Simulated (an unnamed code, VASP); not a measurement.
# Cross-check of Li2Se between VASP and the unnamed code, part 2 of 2

Aim: how closely do two programs agree when they are given the same cell, functional and k mesh? The cell is taken from a series of VASP runs on this material, whose earlier steps may have relaxed, scaled or displaced it; both programs get it as it stands.

VASP 6.6.1 and the unnamed code.

So far. Step 4 (Comparison): The walks stopped with 0.02 GPa left in the unnamed code and 0.03 GPa in VASP; each walk ends within a tolerance, so the volume difference is uncertain by about these residues over the bulk modulus, most in soft cells.

## Step 5: unnamed code: relaxation of cell and atoms, PBE

Level of this step: the unnamed code beside VASP: Kohn-Sham DFT, plane waves, PBE (unnamed code).

The relaxed volume is the usual yardstick between codes: its relative difference is about their pressure difference at one cell divided by the bulk modulus. The cell compared in this pair holds 54.03 Å³, against 49.94 Å³ for the pair before.

The cell is taken from a series of VASP runs on this material, whose earlier steps may have relaxed, scaled or displaced it; both programs get it as it stands.

input.yaml

```yaml
crystal:
  lattice:
    - [0.0, 3.0005460306, 3.0005460306]
    - [3.0005460306, 0.0, 3.0005460306]
    - [3.0005460306, 3.0005460306, 0.0]
  atoms:
    - { symbol: Se, position: [0.0, 0.0, 0.0] }
    - { symbol: Li, position: [0.75, 0.75, 0.75] }
    - { symbol: Li, position: [0.25, 0.25, 0.25] }
hamiltonian:
  xc: pbe
  pseudopotentials: { kind: paw }
kpoints:
  mp_grid: { grid: [6, 6, 6] }
scf:
  occupations: { method: gaussian, width: 0.03 }
relax:
  f_tol: 0.01
  max_steps: 60
  cell: { stress_tol: 0.05 }
output:
  forces: true
  stress: true
  write_density: true
  write_potential: true
  elf: true
  volumetric_format: npy
```

Run with:

```console
> dft run input.yaml --threads 4 --pin off --max-ram 9216MiB --backend cpu --events-out ev --progress --plain --runs-dir out
```

Numbers of over 12 decimals in the logs are rounded to 6 here.

The program printed:

```text
[...]
Crystal: 3 atoms, lattice volume = 54.029 Å³
Basis set: ecut = 420 eV, 1067 PW (Γ), exchange–correlation on 60×60×60 points (8 copies of the dense FFT grid, shifted against one another)
Bands: 15, of which v1, the nominal top of the filled ones, is band 11 counted from 1 (10 counted from 0)
Symmetry: 48 space group operations
[...]
k-points: 16 of 216
[...]
k-point 15: bands = [... 7 lower, -7.5112, 1.3081, 1.7243, 1.7261, 7.6586, 10.4463, 10.9539, 12.6578]
--- Relaxed structure (2 steps of the walk, 2 accepted, 1 SCFs on fresh bases) ---
[...]
cell:  # Å, volume = 54.1601 Å³
    - [0, 3.002961, 3.002961]
    - [3.002961, 0, 3.002961]
    - [3.002961, 3.002961, 0.0]
  atoms:
    - { symbol: Se, position: [0, 0, 0] }
    - { symbol: Li, position: [0.750000, 0.750000, 0.750000] }
    - { symbol: Li, position: [0.250000, 0.250000, 0.250000] }
[key lines of the parts left out:]
SCF converged after 5 iterations
Free energy (F): -5882.265758 eV
Fermi energy:    4.892911 eV
P = ⅓ Tr σ = 0.0099 GPa (0.099 kbar)
```

Run time: 2.1 s. Hardware: 4 threads of AMD EPYC 7B13 (Zen 3), shared host; peak memory 0.39 GiB.

## Step 6: VASP: relaxation of cell and atoms, PBE

The same cell, functional, mesh and smearing now go to VASP, with its own data sets and cutoff.

INCAR

```
SYSTEM = Li2Se
PREC = Accurate
ENCUT = 650
EDIFF = 1E-06
NELM = 100
ISMEAR = 0
SIGMA = 0.03
LREAL = .FALSE.
ALGO = Normal
GGA = PE
NBANDS = 12
LORBIT = 11
LWAVE = .FALSE.
LCHARG = .FALSE.
KPAR = 4
IBRION = 2
NSW = 50
ISIF = 3
EDIFFG = -0.006
```

POSCAR

```
Li2Se
1.0
    0.0000000000      3.0005460306      3.0005460306
    3.0005460306      0.0000000000      3.0005460306
    3.0005460306      3.0005460306      0.0000000000
Se Li
1 2
Direct
    0.0000000000      0.0000000000      0.0000000000
    0.7500000000      0.7500000000      0.7500000000
    0.2500000000      0.2500000000      0.2500000000
```

KPOINTS

```
Automatic mesh
0
Gamma
6 6 6
0 0 0
```

Potentials, in the order of the species: Se and Li_sv (PBE family, release 64).

Run with:

```console
> mpirun -np 4 vasp_std
```

The program printed:

```text
[banner, memory and clock lines left out]
running    4 mpi-ranks, on    1 nodes
[...]
LDA part: xc-table for (Slater+PW92), standard interpolation
 POSCAR, INCAR and KPOINTS ok, starting setup
[...]
entering main loop
       N       E                     dE             d eps       ncg     rms          rms(c)
DAV:   1     0.470431054962E+02    0.47043E+02   -0.61242E+03   384   0.113E+03
DAV:   2    -0.366654146339E+01   -0.50710E+02   -0.48199E+02   456   0.215E+02
DAV:   3    -0.111634397235E+02   -0.74969E+01   -0.74636E+01   712   0.502E+01
DAV:   4    -0.113099038960E+02   -0.14646E+00   -0.14640E+00   512   0.104E+01
[...]
DAV:  12    -0.111313574784E+02   -0.62892E-05   -0.83296E-06   428   0.174E-02    0.106E-02
DAV:  13    -0.111313558891E+02    0.15893E-05   -0.50325E-07   388   0.558E-03    0.130E-03
DAV:  14    -0.111313557606E+02    0.12854E-06   -0.60276E-08   216   0.213E-03
   1 F= -.11131356E+02 E0= -.11131356E+02  d E =-.111314E+02
[...]
reached required accuracy - stopping structural energy minimisation
```

Hardware: 4 MPI ranks of Intel Xeon 6975P-C (Granite Rapids), shared host.

From OUTCAR (step 6):

```text
  Total       -0.0040684     -0.0040684     -0.0040684      0.0000000      0.0000000     -0.0000000
  in kB       -0.1206444     -0.1206444     -0.1206444      0.0000000      0.0000000     -0.0000000
  external PRESSURE =      -0.1206444 kB  Pullay stress =       0.0000000 kB

 POSITION                                       TOTAL-FORCE (eV/Angst)
 -----------------------------------------------------------------------------------
      0.00000      0.00000      0.00000        -0.000000      0.000000     -0.000000
      4.50082      4.50082      4.50082         0.000000      0.000000      0.000000
      1.50027      1.50027      1.50027        -0.000000     -0.000000     -0.000000
 -----------------------------------------------------------------------------------
    total drift:                                0.000000      0.000000      0.000000

  FREE ENERGIE OF THE ION-ELECTRON SYSTEM (eV)
  ---------------------------------------------------
  free  energy   TOTEN  =       -11.1313557606 eV

  energy  without entropy=      -11.1313557606  energy(sigma->0) =      -11.13135576

[... 2 parts as in an earlier step ...]

[... 2 further parts left out ...]
[key lines of the parts left out:]
E-fermi :   1.1444
```

## Step 7: Side by side

What differs besides the data sets and the points named for the pairs above, as far as they apply: VASP leaves aspherical gradient terms in its spheres out (LASPH is not set), the unnamed code keeps them. Total energies have different zeros and are not compared.

Both answers:

| quantity | unnamed code | VASP | difference |
| --- | --- | --- | --- |
| volume (Å³) | 54.16 | 54.03 | +0.24 % |
| edge a after relaxation, in the typed setting (Å) | 4.247 | 4.243 | +0.08 % |

The walks stopped with 0.01 GPa left in the unnamed code and -0.01 GPa in VASP; each walk ends within a tolerance, so the volume difference is uncertain by about these residues over the bulk modulus, most in soft cells.

## Step 8: Results

- difference in volume (relaxation of cell and atoms, LDA): 0.15 %
- difference in volume (relaxation of cell and atoms, PBE): 0.24 %

The difference in volume is 0.24 % (relaxation of cell and atoms, PBE), within the 1.2 % picked in this series as the mark of a large difference, as far as the stopping tolerances let one tell. How closely two codes agree says nothing of how well the functional describes the real material.

[Lines on the potential files, build, host, timing and source positions are cut from VASP's logs without a mark.]

[Logs are printed without paths, hosts, clocks, repeated set-up lines and the standing remarks that a program may print on its own settings, such as how far it seeks lower states.]

[Hosts, paths, dates, database ids (printed as entryN), source tags and the programs' standing remarks are cut or masked in the printed files.]
